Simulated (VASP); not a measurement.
# ZrHg (Pmmm) in VASP: a series of runs

Runs on ZrHg. Level: PBEsol. Tasks: single point.

Program: VASP 6.6.1. These are calculated values, not measurements. Logs are shortened: lines on timing, memory, paths and dates and some standing lists are left out, and cuts for length are marked.

### 1 The cell of the first run

It takes space group Pmmm (No. 47, orthorhombic). The conventional cell has a = 3.147 Å, b = 3.163 Å, c = 4.170 Å, α = 90.00°, β = 90.00°, γ = 90.00°. Within 4.0 Å of Zr (site symmetry mmm) lie 8 Hg at 3.05 Å and 4 Zr at 3.15 to 3.16 Å. Within 4.0 Å of Hg (site symmetry mmm) lie 8 Zr at 3.05 Å and 4 Hg at 3.15 to 3.16 Å.

### 2 Single point, PBEsol (strain +0.0050 x Voigt [1, 0, 0, 0, 0, 0])

Contents of INCAR:

```
ALGO = Fast ; EDIFF = 1E-7
ENCUT = 520 ; GGA = PS
ISIF = 2 ; ISMEAR = 0
LASPH = T ; LCHARG = F
LREAL = F ; LWAVE = F
NBANDS = 19 ; NELM = 60
PREC = Accurate ; SIGMA = 0.15
```

Contents of KPOINTS:

```
k-points
0
Gamma
  16 16 12
```

Contents of POSCAR:

```
ZrHg
1.0
    3.1627350000      0.0000000000      0.0000000000
    0.0000000000      3.1470000000      0.0000000000
    0.0000000000      0.0000000000      4.1700000000
Zr Hg
1 1
Direct
    0.5000000000      0.5000000000      0.5000000000
    0.0000000000      0.0000000000      0.0000000000
```

Potentials or basis: VASP PAW PBE potentials, release 64 (Zr_sv, Hg).

The run is started by

```console
$ cat potpaw_PBE.64/Zr_sv/POTCAR potpaw_PBE.64/Hg/POTCAR > POTCAR
$ mpirun -np 1 vasp_std > vasp.out
```

OUTCAR:

```text
EDIFF = 1E-7
   ENCUT = 520
   GGA = PS
   ISIF = 2
   ISMEAR = 0
   LASPH = T
   LREAL = F
   NELM = 60
   PREC = Accurate

 ion  position               nearest neighbor table
   1  0.500  0.500  0.500-   2 3.05   2 3.05   2 3.05   2 3.05   2 3.05   2 3.05   2 3.05   2 3.05

   2  0.000  0.000  0.000-   1 3.05   1 3.05   1 3.05   1 3.05   1 3.05   1 3.05   1 3.05   1 3.05

  LATTYP: Found a simple orthorhombic cell.
 ALAT       =     3.1470000000
 B/A-ratio  =     1.0050000000
 C/A-ratio  =     1.3250714967

  Lattice vectors:

 A1 = (   0.0000000000,  -3.1470000000,   0.0000000000)
 A2 = (   3.1627350000,   0.0000000000,   0.0000000000)
 A3 = (   0.0000000000,   0.0000000000,   4.1700000000)

Analysis of symmetry for initial positions (statically):
=====================================================================
 Subroutine PRICEL returns:
 Original cell was already a primitive cell.

 Routine SETGRP: Setting up the symmetry group for a
 simple orthorhombic supercell.

 Subroutine GETGRP returns: Found  8 space group operations
 (whereof  8 operations were pure point group operations)
 out of a pool of  8 trial point group operations.

The static configuration has the point symmetry D_2h.

Analysis of symmetry for dynamics (positions and initial velocities):
=====================================================================
 Subroutine PRICEL returns:
 Original cell was already a primitive cell.

 Routine SETGRP: Setting up the symmetry group for a
 simple orthorhombic supercell.

 Subroutine GETGRP returns: Found  8 space group operations
 (whereof  8 operations were pure point group operations)
 out of a pool of  8 trial point group operations.

The dynamic configuration has the point symmetry D_2h.

 Subroutine INISYM returns: Found  8 space group operations
 (whereof  8 operations are pure point group operations),
 and found     1 'primitive' translations

----------------------------------------------------------------------------------------

                                     Primitive cell

  volume of cell :      41.5045

  direct lattice vectors                    reciprocal lattice vectors
     3.162735000  0.000000000  0.000000000     0.316182039  0.000000000  0.000000000
     0.000000000  3.147000000  0.000000000     0.000000000  0.317762949  0.000000000
     0.000000000  0.000000000  4.170000000     0.000000000  0.000000000  0.239808153

  length of vectors
[... 81 lines left out ...]
   NELM   =     60;   NELMIN=  2; NELMDL= -5     # of ELM steps
   EDIFF  = 0.1E-06   stopping-criterion for ELM
   LREAL  =      F    real-space projection
   EDIFFG = 0.1E-05   stopping-criterion for IOM
   NSW    =      0    number of steps for IOM
   IBRION =     -1    ionic relax: 0-MD 1-quasi-New 2-CG
   NFREE  =      0    steps in history (QN), initial steepest desc. (CG)
   ISIF   =      2    stress and relaxation
   ISYM   =      2    0-nonsym 1-usesym 2-fastsym
   POTIM  = 0.5000    time-step for ionic-motion
   TEBEG  =    0.0;   TEEND  =   0.0 temperature during run
   PSTRESS=    0.0 pullay stress
   NELECT =      24.0000    total number of electrons
   NUPDOWN=      -1.0000    fix difference up-down
   EMIN   =  10.00;   EMAX   =-10.00  energy-range for DOS
   EFERMI =   0.00;   METHOD = LEGACY
   ISMEAR =     0;   SIGMA  =   0.15  broadening in eV -4-tet -1-fermi 0-gaus
   EFERMI_NEDOS =   21; number of points for ismear=-14 and -15
   IALGO  =     68    algorithm
   IMIX   =      4    mixing-type and parameters
     AMIX     =   0.40;   BMIX     =  1.00
     AMIX_MAG =   1.60;   BMIX_MAG =  1.00
  volume/ion in A,a.u.               =      20.75       140.04
  Fermi-wavevector in a.u.,A,eV,Ry     =   1.363892  2.577383 25.309584  1.860202
  Thomas-Fermi vector in A             =   2.490256
   LORBIT       =      0    0 simple, 1 ext, 2 COOP (PROOUT), +10 PAW based schemes
   GGA     = PS    functional components
   LHFCALC =     F    Hartree Fock is set to
   AEXX    =    0.0000 exact exchange contribution
   IVDW    =     0    specifies the selected vdW correction
   LEPSILON=     F    determine dielectric tensor
   LRPA    =     F    only Hartree local field effects (RPA)
 non-spin polarized calculation
 RMM-DIIS sequential band-by-band and
 Gauss-broadening in eV      SIGMA  =   0.15
  energy-cutoff  :      520.00
  volume of cell :       41.50
 maximum number of plane-waves:      1144
 NGX is ok and might be reduce to    24
   NGX = 11   NGY = 11   NGZ = 15

 number of electron      24.0000001 magnetization

 Free energy of the ion-electron system (eV)
  ---------------------------------------------------
  ext. energy  EPLUGINS =         0.00000000
  ---------------------------------------------------
  free energy    TOTEN  =       -10.25992318 eV

  energy without entropy =      -10.23545596  energy(sigma->0) =      -10.24768957

 E-fermi :   7.0241     XC(G=0): -11.7896

 val. band max:        7.0240388013   @ k =   0.1875   0.1875   0.0833
 cond. band min:       7.0286252747   @ k =   0.3750   0.1250   0.1667
 fundamental gap:      0.0045864734
 Fermi energy:         7.0240838127

 k-point     1 :       0.0000    0.0000    0.0000
  band No.  band energies     occupation
      1     -41.8269      2.00000
      2     -19.9968      2.00000
      3     -19.5454      2.00000
      4     -19.5286      2.00000
      5      -1.8544      2.00000
      6      -1.2049      2.00000
[... 505 lines left out ...]
      6      -0.4664      2.00000
[... 11 lines left out ...]
     18      15.1237      0.00000
     19      17.2717      0.00000

 [... further k-points ...]

------------------------ aborting loop because EDIFF is reached ----------------------------------------

  FORCE on cell =-STRESS in cart. coord.  units (eV):
  Direction    XX          YY          ZZ          XY          YZ          ZX
  --------------------------------------------------------------------------------------
  -------------------------------------------------------------------------------------
  Total       -0.3104190     -0.3093194     -0.0180235      0.0000000      0.0000000      0.0000000
  in kB      -11.9829355    -11.9404881     -0.6957510      0.0000000      0.0000000      0.0000000
  external PRESSURE =      -8.2063916 kB  Pullay stress =       0.0000000 kB

 VOLUME and BASIS-vectors are now :
 -----------------------------------------------------------------------------
  energy-cutoff  :      520.00
  volume of cell :       41.50
      direct lattice vectors                 reciprocal lattice vectors
     3.162735000  0.000000000  0.000000000     0.316182039  0.000000000  0.000000000
     0.000000000  3.147000000  0.000000000     0.000000000  0.317762949  0.000000000
     0.000000000  0.000000000  4.170000000     0.000000000  0.000000000  0.239808153

 POSITION                                       TOTAL-FORCE (eV/Angst)
 -----------------------------------------------------------------------------------
      1.58137      1.57350      2.08500         0.000000      0.000000      0.000000
      0.00000      0.00000      0.00000         0.000000      0.000000      0.000000
 -----------------------------------------------------------------------------------
    total drift:                                0.000000      0.000000     -0.000000

  FREE ENERGIE OF THE ION-ELECTRON SYSTEM (eV)
  ---------------------------------------------------
  free  energy   TOTEN  =       -10.2599231828 eV

  energy  without entropy=      -10.2354559599  energy(sigma->0) =      -10.24768957
```

stdout:

```text
POSCAR found type information on POSCAR ZrHg
 POSCAR found :  2 types and       2 ions
 scaLAPACK will be used
[... 70 lines left out ...]
 num prob WARNING in EDDRMM: call to ZHEGV failed, returncode =   8  4      8
 num prob  num prob  num prob  num prob  num prob  num prob WARNING in EDDRMM: call to ZHEGV failed, returncode =   6  3     17
 num prob  num prob  num prob  num prob  num prob  num prob  num prob  num prob  num prob  num prob  num prob  num prob  num prob WARNING in EDDRMM: call to ZHEGV failed, returncode =   6  3     16
 num prob  num prob  num prob  num prob  num prob  num prob  num prob  num prob  num prob  num prob  num prob  num prob WARNING in EDDRMM: call to ZHEGV failed, returncode =   6  3     18
 num prob  num prob WARNING in E
```

Wall time 3 min (1 thread of Intel Xeon 6975P-C (Granite Rapids), shared host); peak memory 0.53 GiB.

Results:

| Property | Result |
| --- | --- |
| Free energy | -10.2599 eV |
| Pressure | -0.8 GPa |
| Band gap on the k mesh | zero (bands 12 and 13 overlap by 1.40 eV) |

Caveat: the cell differs from its parent crystal (strain +0.0050 x Voigt [1, 0, 0, 0, 0, 0]); the PAW data sets were made with another functional, which shifts forces and pressure a little; spin-orbit coupling is left out, which moves the levels of the heavy elements.

(Continued in part 2 of 2.)
